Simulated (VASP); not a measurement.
# CrAgSe2: what moves the LDA gap besides the functional, part 3 of 3

Aim: test what besides the functional moves the gap of CrAgSe2. The starting structure is a measured crystal structure from the Crystallography Open Database. The atoms were first relaxed with LDA+U (Ag d 5 eV, Cr d 3.7 eV) in that cell, in a run that isn't shown, and the relaxed structure is the one below.

VASP 6.6.1.

Results so far: reference 0.238 eV; cell and atoms relaxed by LDA 0.073 eV; no band path 0.319 eV; a cutoff of 500 eV 0.237 eV.

### 6. Bands with a 10×10×6 mesh

Level of this step: LDA, spin-polarised from an antiferromagnetic start; plane waves and PAW (Ag, Se, Cr_pv) (VASP).

Against step 2 the input has a 10×10×6 mesh.

Contents of INCAR:

```
SYSTEM = CrAgSe2
PREC = Accurate
ENCUT = 350
EDIFF = 1E-06
NELM = 100
ISMEAR = 0
SIGMA = 0.03
LREAL = .FALSE.
ALGO = Normal
GGA = CA
NBANDS = 59
ISPIN = 2
MAGMOM = 0 0 0 0 0 0 3 -3
LASPH = .TRUE.
LMAXMIX = 4
LORBIT = 11
LWAVE = .FALSE.
LCHARG = .FALSE.
KPAR = 8
```

Contents of POSCAR:

```
CrAgSe2
1.0
    1.8404500000      1.0625843029      7.0700000000
   -1.8404500000      1.0625843029      7.0700000000
    0.0000000000     -4.2503372118     14.1400000000
Ag Se Cr
2 4 2
Direct
    0.8497184394      0.8497184394      0.4251139231
    0.8497184394      0.8497184394      0.9251139231
    0.2645485315      0.2645485315      0.1314033836
    0.2645485315      0.2645485315      0.6314033836
    0.7300168071      0.7300168071      0.3660724392
    0.7300168071      0.7300168071      0.8660724392
    0.9999162220      0.9999162220      0.9995102541
    0.9999162220      0.9999162220      0.4995102541
```

Contents of KPOINTS:

```
Automatic mesh
0
Gamma
10 10 6
0 0 0
```

Contents of KPOINTS_OPT:

```
Line mode
8
Line-mode
Reciprocal
  0.00000000   0.00000000   0.00000000 GAMMA
 -0.50000000  -0.50000000   0.00000000 Y

 -0.50000000  -0.50000000   0.00000000 Y
  0.54155949   0.54155949   2.37880476 F

  0.54155949   0.54155949   2.37880476 F
 -0.50000000  -0.50000000  -0.50000000 L

 -0.50000000  -0.50000000  -0.50000000 L
 -0.26129426  -0.73870574  -0.50000000 I

  0.26129426  -0.26129426  -0.50000000 I1
  0.00000000   0.00000000  -0.50000000 Z

  0.00000000   0.00000000  -0.50000000 Z
 -1.54155949  -1.54155949  -3.37880476 F1

 -0.50000000  -0.50000000   0.00000000 Y
 -0.34086284  -0.65913716   0.00000000 X1

  0.34086284  -0.34086284   0.00000000 X
  0.00000000   0.00000000   0.00000000 GAMMA

  0.00000000   0.00000000   0.00000000 GAMMA
  0.00000000  -0.50000000   0.00000000 N

  0.00000000  -0.50000000  -0.50000000 M
  0.00000000   0.00000000   0.00000000 GAMMA
```

The projector-augmented-wave data sets are Ag, Se and Cr_pv (LDA family, release 64).

Started as:

```sh
$ mpirun -np 8 vasp_std
```

The program printed:

```text
[... set-up lines as in an earlier step ...]
 entering main loop
       N       E                     dE             d eps       ncg     rms          rms(c)
DAV:   1     0.472366497810E+03    0.47237E+03   -0.26972E+04 44000   0.838E+02
DAV:   2    -0.190165048134E+02   -0.49138E+03   -0.46271E+03 44148   0.257E+02
DAV:   3    -0.500166452753E+02   -0.31000E+02   -0.30448E+02 47301   0.707E+01
DAV:   4    -0.505254615648E+02   -0.50882E+00   -0.50523E+00 49656   0.889E+00
[...]
DAV:  14    -0.468366670793E+02   -0.60605E-05   -0.14148E-05 47715   0.199E-02    0.244E-02
DAV:  15    -0.468366683126E+02   -0.12333E-05   -0.21136E-06 36576   0.758E-03    0.764E-03
DAV:  16    -0.468366680532E+02    0.25936E-06   -0.10509E-06 23169   0.693E-03
   1 F= -.46836668E+02 E0= -.46836668E+02  d E =-.936629E-11  mag=    -0.0000
 Start KPOINTS_OPT (optional k-point list driver)
k-point batch [1-80\80]
       N       E                     dE             ncg
DAV:   1     0.209371569740E+05   -0.61279E+05    20512
DAV:   2    -0.180337493311E+05   -0.38971E+05    20542
DAV:   3    -0.204051022266E+05   -0.23714E+04    22640
DAV:   4    -0.204430990390E+05   -0.37997E+02    23508
DAV:   5    -0.204439206799E+05   -0.82164E+00    25033
DAV:   6    -0.204439319232E+05   -0.11243E-01    20861
DAV:   7    -0.204439321022E+05   -0.17895E-03    21878
DAV:   8    -0.204439321076E+05   -0.54237E-05    16915
DAV:   9    -0.204439321080E+05   -0.45214E-06    16123
```

Wall time 8.9 min (8 MPI ranks of Intel Xeon 6975P-C (Granite Rapids), shared host); peak memory 17 GiB; 71 min of CPU time.

Parts of OUTCAR (step 6):

```text
  Total       -5.3518549     -6.4687123     -7.7618683      0.0000000     -0.1665181      0.0000000
  in kB      -51.6805154    -62.4655167    -74.9529573      0.0000000     -1.6079922      0.0000000
  external PRESSURE =     -63.0329964 kB  Pullay stress =       0.0000000 kB

 POSITION                                       TOTAL-FORCE (eV/Angst)
 -----------------------------------------------------------------------------------
      0.00000     -0.00108     18.02613         0.000000     -0.004599     -0.001920
      0.00000     -2.12625     25.09613         0.000000     -0.004599     -0.001920
      0.00000      0.00370      5.59876         0.000000      0.010411      0.392506
      0.00000     -2.12147     12.66876         0.000000      0.010411      0.392506
      0.00000     -0.00452     15.49870         0.000000     -0.014438     -0.373915
      0.00000     -2.12969     22.56870         0.000000     -0.014438     -0.373915
      0.00000     -2.12327     28.27189         0.000000      0.008626     -0.016672
      0.00000      0.00190     21.20189         0.000000      0.008626     -0.016672
 -----------------------------------------------------------------------------------
    total drift:                               -0.000000      0.000207      0.001704

  FREE ENERGIE OF THE ION-ELECTRON SYSTEM (eV)
  ---------------------------------------------------
  free  energy   TOTEN  =       -46.8366680532 eV

  energy  without entropy=      -46.8366680532  energy(sigma->0) =      -46.83666805

 magnetization (x)
# of ion       s       p       d       tot
------------------------------------------
    1       -0.000  -0.002  -0.003  -0.006
    2        0.000   0.002   0.003   0.006
    3       -0.001  -0.016   0.002  -0.015
    4        0.001   0.016  -0.002   0.015
    5        0.001   0.028  -0.004   0.026
    6       -0.001  -0.028   0.004  -0.026
    7        0.020   0.017   2.740   2.778
    8       -0.020  -0.017  -2.740  -2.778
--------------------------------------------------
tot          0.000   0.000   0.000   0.000

[... 1 part as in an earlier step ...]

[... 2 further parts left out ...]
[key lines of the parts left out:]
E-fermi :   5.2571
```

With a 10×10×6 mesh the gap is 0.240 eV, +0.003 eV from the reference.

### 7. Comparison

```
                          run  gap (eV)  change (eV)  core minutes
                    reference     0.238            -          41.7
cell and atoms relaxed by LDA     0.073       -0.165          40.0
                 no band path     0.319        0.081          21.7
           a cutoff of 500 eV     0.237       -0.001          77.2
               a 10×10×6 mesh      0.24        0.003          71.5
```

Core minutes are wall time times ranks of the run shown, on a shared host.

### 8. Results

| Item | Value |
| --- | --- |
| reference gap | 0.238 eV |
| gap with cell and atoms relaxed by LDA | 0.073 eV |
| gap with no band path | 0.319 eV |
| gap with a cutoff of 500 eV | 0.237 eV |
| gap with a 10×10×6 mesh | 0.240 eV |

Among the runs that read a gap along the path, the one with cell and atoms relaxed by LDA moves it most, by -0.165 eV. On finer settings it changes by -0.001 eV with a cutoff of 500 eV and +0.003 eV with a 10×10×6 mesh. Read on the mesh alone, without a band path, the gap comes out +0.081 eV from the reference: such a gap is an upper bound, and here at least one band edge lies off the mesh points. The functional's own error isn't tested here. Further runs on this material are not shown.

[Lines on the potential files, build, host, timing and source positions are cut from VASP's logs without a mark.]

[Logs are printed without paths, hosts, clocks, repeated set-up lines and the standing remarks that a program may print on its own settings, such as how far it seeks lower states.]

[Hosts, paths, dates, database ids (printed as entryN), source tags and the programs' standing remarks are cut or masked in the printed files.]
